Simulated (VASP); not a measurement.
# RbLuSe2 (R-3m) in VASP: a series of runs

Runs on RbLuSe2. Level: PBEsol. Tasks: single point.

Program: VASP 6.6.1. These are calculated values, not measurements. Logs are shortened: lines on timing, memory, paths and dates and some standing lists are left out, and cuts for length are marked.

## 1. The cell of the first run

Symmetry: R-3m, No. 166, trigonal system. Conventional cell: a = 4.032 Å, b = 4.032 Å, c = 23.197 Å, α = 90.00°, β = 90.00°, γ = 120.00°. Within 4.3 Å of Rb (site symmetry -3m) lie 6 Se at 3.30 Å and 6 Rb at 4.03 Å. Lu (site symmetry -3m) has 6 Se at 2.78 Å within 3.7 Å. Within 3.7 Å of Se (site symmetry 3m) lie 3 Lu at 2.78 Å and 3 Rb at 3.30 Å.

## 2. Single point, PBEsol

File INCAR:

```
SYSTEM = RbLuSe2
  PREC = Accurate
  ENCUT = 520
  EDIFF = 1E-6
  ISMEAR = 0
  SIGMA = 0.01
  LREAL = .False.
  LASPH = .True.
  NELM = 60
  ALGO = Normal
  ISIF = 2
  LWAVE = .False.
  LCHARG = .True.
  GGA = PS
  LELF = .True.
  LVHAR = .True.
  NBANDS = 31
```

File KPOINTS:

```
regular mesh
0
Gamma
  6 6 6
  0 0 0
```

File POSCAR:

```
RbLuSe2
1.0
    2.0161926628      1.1640493766      7.7323439317
   -2.0161926628      1.1640493766      7.7323439317
    0.0000000000     -2.3280987532      7.7323439317
Rb Lu Se
1 1 2
Direct
    0.0000000000      0.0000000000      0.0000000000
    0.5000000000      0.5000000000      0.5000000000
    0.2325352477      0.2325352477      0.2325352477
    0.7674647523      0.7674647523      0.7674647523
```

Potentials or basis: VASP PAW PBE potentials, release 64 (Rb_sv, Lu, Se).

Run with:

```bash
cat potpaw_PBE.64/Rb_sv/POTCAR potpaw_PBE.64/Lu/POTCAR potpaw_PBE.64/Se/POTCAR > POTCAR
mpirun -np 1 vasp_std > vasp.out
```

OUTCAR:

```text
SYSTEM = RbLuSe2
   PREC = Accurate
   ENCUT = 520
   EDIFF = 1E-6
   ISMEAR = 0
   LREAL = .False.
   LASPH = .True.
   NELM = 60
   ISIF = 2
   GGA = PS

 ion  position               nearest neighbor table
   1  0.000  0.000  0.000-   4 3.30   3 3.30   4 3.30   4 3.30   3 3.30   3 3.30   2 4.51   2 4.51
                             2 4.51   2 4.51   2 4.51   2 4.51
   2  0.500  0.500  0.500-   3 2.78   4 2.78   3 2.78   3 2.78   4 2.78   4 2.78   1 4.51   1 4.51
                             1 4.51   1 4.51   1 4.51   1 4.51
   3  0.233  0.233  0.233-   2 2.78   2 2.78   2 2.78   1 3.30   1 3.30   1 3.30
   4  0.767  0.767  0.767-   2 2.78   2 2.78   2 2.78   1 3.30   1 3.30   1 3.30

  LATTYP: Found a trigonal (rhomboedric) cell.
 ALAT       =     8.0752205222
 COS(alpha) =     0.8753233073

  Lattice vectors:

 A1 = (   2.0161926628,   1.1640493766,   7.7323439317)
 A2 = (  -2.0161926628,   1.1640493766,   7.7323439317)
 A3 = (   0.0000000000,  -2.3280987532,   7.7323439317)

Analysis of symmetry for initial positions (statically):
=====================================================================
 Subroutine PRICEL returns:
 Original cell was already a primitive cell.

 Routine SETGRP: Setting up the symmetry group for a
 trigonal (rhombohedral) supercell.

 Subroutine GETGRP returns: Found 12 space group operations
 (whereof 12 operations were pure point group operations)
 out of a pool of 12 trial point group operations.

The static configuration has the point symmetry D_3d.

Analysis of symmetry for dynamics (positions and initial velocities):
=====================================================================
 Subroutine PRICEL returns:
 Original cell was already a primitive cell.

 Routine SETGRP: Setting up the symmetry group for a
 trigonal (rhombohedral) supercell.

 Subroutine GETGRP returns: Found 12 space group operations
 (whereof 12 operations were pure point group operations)
 out of a pool of 12 trial point group operations.

The dynamic configuration has the point symmetry D_3d.

 Subroutine INISYM returns: Found 12 space group operations
 (whereof 12 operations are pure point group operations),
 and found     1 'primitive' translations

----------------------------------------------------------------------------------------

                                     Primitive cell

  volume of cell :     108.8844

  direct lattice vectors                    reciprocal lattice vectors
     2.016192663  1.164049377  7.732343932     0.247992173  0.143178348  0.043108964
    -2.016192663  1.164049377  7.732343932    -0.247992173  0.143178348  0.043108964
     0.000000000 -2.328098753  7.732343932     0.000000000 -0.286356696  0.043108964

  length of vectors
     8.075220522  8.075220522  8.075220522     0.289583390  0.289583390  0.289583390

  position of ions in fractional coordinates (direct lattice)
     0.000000000  0.000000000  0.000000000
     0.500000000  0.500000000  0.500000000
     0.232535248  0.232535248  0.232535248
     0.767464752  0.767464752  0.767464752

  ion indices of the primitive-cell ions
   primitive index   ion index
                 1           1
                 2           2
                 3           3
                 4           4

----------------------------------------------------------------------------------------

 KPOINTS: regular mesh

Automatic generation of k-mesh.
 Grid dimensions read from file:
 generate k-points for:    6    6    6

 Generating k-lattice:

  Cartesian coordinates                     Fractional coordinates (reciprocal lattice)
     0.041332029  0.023863058  0.007184827     0.166666667  0.000000000  0.000000000
    -0.041332029  0.023863058  0.007184827     0.000000000  0.166666667  0.000000000
     0.000000000 -0.047726116  0.007184827     0.000000000  0.000000000  0.166666667

  Length of vectors
     0.048263898  0.048263898  0.048263898

  Shift w.r.t. Gamma in fractional coordinates (k-lattice)
     0.000000000  0.000000000  0.000000000

 Subroutine IBZKPT returns following result:
 ===========================================

 Found     32 irreducible k-points:

 Following reciprocal coordinates:
            Coordinates               Weight
  0.000000  0.000000  0.000000      1.000000
  0.166667  0.000000  0.000000      6.000000
  0.333333  0.000000  0.000000      6.000000
  0.500000  0.000000  0.000000      3.000000
  0.166667  0.166667  0.000000      6.000000
  0.333333  0.166667  0.000000     12.000000
[... 16 lines left out ...]
  0.500000  0.500000  0.166667      6.000000
 -0.333333  0.500000  0.166667     12.000000
 [... further k-points ...]
   k-points           NKPTS =     32   k-points in BZ     NKDIM =     32   number of bands    NBANDS=     31
   number of dos      NEDOS =    301   number of ions     NIONS =      4
   total plane-waves  NPLWV = 216000
   dimension x,y,z NGX =    60 NGY =   60 NGZ =   60
   dimension x,y,z NGXF=   120 NGYF=  120 NGZF=  120
   ions per type =               1   1   2
   NGX,Y,Z   is equivalent  to a cutoff of  12.35, 12.35, 12.35 a.u.
   NGXF,Y,Z  is equivalent  to a cutoff of  24.70, 24.70, 24.70 a.u.
 SYSTEM =  RbLuSe2
   PREC   = accura    normal or accurate (medium, high low for compatibility)
   ISTART =      0    job   : 0-new  1-cont  2-samecut
   ICHARG =      2    charge: 1-file 2-atom 10-const
   ISPIN  =      1    spin polarized calculation?
   LNONCOLLINEAR =      F non collinear calculations
   LSORBIT =      F    spin-orbit coupling
   LASPH  =      T    aspherical Exc in radial PAW
   ENCUT  =  520.0 eV  38.22 Ry    6.18 a.u.  15.01 15.01 15.01*2*pi/ulx,y,z
   NELM   =     60;   NELMIN=  2; NELMDL= -5     # of ELM steps
   EDIFF  = 0.1E-05   stopping-criterion for ELM
   LREAL  =      F    real-space projection
   EDIFFG = 0.1E-04   stopping-criterion for IOM
   NSW    =      0    number of steps for IOM
   IBRION =     -1    ionic relax: 0-MD 1-quasi-New 2-CG
   NFREE  =      0    steps in history (QN), initial steepest desc. (CG)
   ISIF   =      2    stress and relaxation
   ISYM   =      2    0-nonsym 1-usesym 2-fastsym
   POTIM  = 0.5000    time-step for ionic-motion
   TEBEG  =    0.0;   TEEND  =   0.0 temperature during run
   PSTRESS=    0.0 pullay stress
   NELECT =      46.0000    total number of electrons
   NUPDOWN=      -1.0000    fix difference up-down
   EMIN   =  10.00;   EMAX   =-10.00  energy-range for DOS
   EFERMI =   0.00;   METHOD = LEGACY
   ISMEAR =     0;   SIGMA  =   0.01  broadening in eV -4-tet -1-fermi 0-gaus
   EFERMI_NEDOS =   21; number of points for ismear=-14 and -15
   IALGO  =     38    algorithm
   IMIX   =      4    mixing-type and parameters
     AMIX     =   0.40;   BMIX     =  1.00
     AMIX_MAG =   1.60;   BMIX_MAG =  1.00
  volume/ion in A,a.u.               =      27.22       183.70
  Fermi-wavevector in a.u.,A,eV,Ry     =   1.228397  2.321334 20.530644  1.508960
  Thomas-Fermi vector in A             =   2.363324
   LORBIT       =      0    0 simple, 1 ext, 2 COOP (PROOUT), +10 PAW based schemes
   GGA     = PS    functional components
   LHFCALC =     F    Hartree Fock is set to
   AEXX    =    0.0000 exact exchange contribution
   IVDW    =     0    specifies the selected vdW correction
   LEPSILON=     F    determine dielectric tensor
   LRPA    =     F    only Hartree local field effects (RPA)
 non-spin polarized calculation
 Gauss-broadening in eV      SIGMA  =   0.01
  energy-cutoff  :      520.00
  volume of cell :      108.88
 maximum number of plane-waves:      2956
   NGX = 31   NGY = 31   NGZ = 31

 number of electron      46.0000002 magnetization

 Free energy of the ion-electron system (eV)
  ---------------------------------------------------
  ext. energy  EPLUGINS =         0.00000000
  ---------------------------------------------------
  free energy    TOTEN  =       -20.36980049 eV

  energy without entropy =      -20.36980049  energy(sigma->0) =      -20.36980049

 E-fermi :   2.0793     XC(G=0):  -9.5466

 val. band max:        1.9685834487   @ k =   0.0000   0.0000   0.0000
 cond. band min:       3.5750912325   @ k =   0.5000   0.5000   0.0000
 fundamental gap:      1.6065077837
 Fermi energy:         2.0792543538

 k-point     1 :       0.0000    0.0000    0.0000
  band No.  band energies     occupation
      1     -53.4824      2.00000
      2     -24.3013      2.00000
      3     -24.2096      2.00000
      4     -24.1293      2.00000
      5     -24.1293      2.00000
      6     -10.4435      2.00000
[... 23 lines left out ...]
     30       7.0971      0.00000
     31       7.9128      0.00000

 k-point     2 :       0.1667    0.0000    0.0000
  band No.  band energies     occupation
      1     -53.4818      2.00000
      2     -24.2876      2.00000
      3     -24.2033      2.00000
      4     -24.1568      2.00000
      5     -24.1352      2.00000
      6     -10.2944      2.00000
[... 23 lines left out ...]
     30       7.5346      0.00000
     31       8.7675      0.00000

 k-point     3 :       0.3333    0.0000    0.0000
  band No.  band energies     occupation
      1     -53.4806      2.00000
      2     -24.2606      2.00000
      3     -24.2118      2.00000
      4     -24.1895      2.00000
      5     -24.1471      2.00000
      6     -10.0185      2.00000
[... 23 lines left out ...]
     30       8.0039      0.00000
     31       8.4622      0.00000

 k-point     4 :       0.5000    0.0000    0.0000
  band No.  band energies     occupation
      1     -53.4801      2.00000
      2     -24.2503      2.00000
      3     -24.2347      2.00000
      4     -24.1834      2.00000
      5     -24.1530      2.00000
      6      -9.9951      2.00000
[... 635 lines left out ...]
     30       8.2549      0.00000
     31       8.4068      0.00000

 k-point    23 :       0.5000    0.5000    0.1667
  band No.  band energies     occupation
      1     -53.4806      2.00000
      2     -24.2605      2.00000
      3     -24.2124      2.00000
      4     -24.1889      2.00000
      5     -24.1471      2.00000
      6     -10.0359      2.00000
[... 23 lines left out ...]
     30       7.9998      0.00000
     31       8.1109      0.00000

 k-point    24 :      -0.3333    0.5000    0.1667
  band No.  band energies     occupation
      1     -53.4801      2.00000
      2     -24.2458      2.00000
      3     -24.2245      2.00000
      4     -24.1841      2.00000
      5     -24.1673      2.00000
      6      -9.8208      2.00000
[... 23 lines left out ...]
     30       8.2571      0.00000
     31       8.3802      0.00000

 [... further k-points ...]
[... 5 lines left out ...]
  --------------------------------------------------------------------------------------
  -------------------------------------------------------------------------------------
  Total        1.5203251      1.5203251      1.5191060     -0.0000000      0.0000000      0.0000000
  in kB       22.3707846     22.3707846     22.3528448     -0.0000000      0.0000000      0.0000000
  external PRESSURE =      22.3648047 kB  Pullay stress =       0.0000000 kB

 VOLUME and BASIS-vectors are now :
 -----------------------------------------------------------------------------
  energy-cutoff  :      520.00
  volume of cell :      108.88
      direct lattice vectors                 reciprocal lattice vectors
     2.016192663  1.164049377  7.732343932     0.247992173  0.143178348  0.043108964
    -2.016192663  1.164049377  7.732343932    -0.247992173  0.143178348  0.043108964
     0.000000000 -2.328098753  7.732343932     0.000000000 -0.286356696  0.043108964

 POSITION                                       TOTAL-FORCE (eV/Angst)
 -----------------------------------------------------------------------------------
      0.00000      0.00000      0.00000         0.000000      0.000000     -0.000000
      0.00000      0.00000     11.59852         0.000000      0.000000      0.000000
      0.00000      0.00000      5.39413         0.000000      0.000000      0.024238
      0.00000      0.00000     17.80290         0.000000     -0.000000     -0.024238
 -----------------------------------------------------------------------------------
    total drift:                               -0.000000      0.000000     -0.000000

  FREE ENERGIE OF THE ION-ELECTRON SYSTEM (eV)
  ---------------------------------------------------
  free  energy   TOTEN  =       -20.3698004862 eV

  energy  without entropy=      -20.3698004862  energy(sigma->0) =      -20.36980049
```

It took 3.3 min on 1 thread of Intel Xeon Platinum 8488C (Sapphire Rapids), shared host; peak memory 0.58 GiB.

What came out:

```yaml
Free_energy: -20.3698 eV
Pressure: 2.2 GPa
Largest_force: 0.024 eV/Å
Band_gap_on_the_k_mesh: 1.61 eV, indirect (least direct gap 2.56 eV)
```

Forces on the atoms (eV/Å):
```
Rb   0.000  0.000  0.000
Lu   0.000  0.000  0.000
Se   0.000  0.000  0.024
Se   0.000  0.000 -0.024
```

Caveat: the PAW data sets were made with another functional, which shifts forces and pressure a little; spin-orbit coupling is left out, which moves the levels of the heavy elements. A k mesh can miss the band edges.

(Part 1 of 2 ends here.)
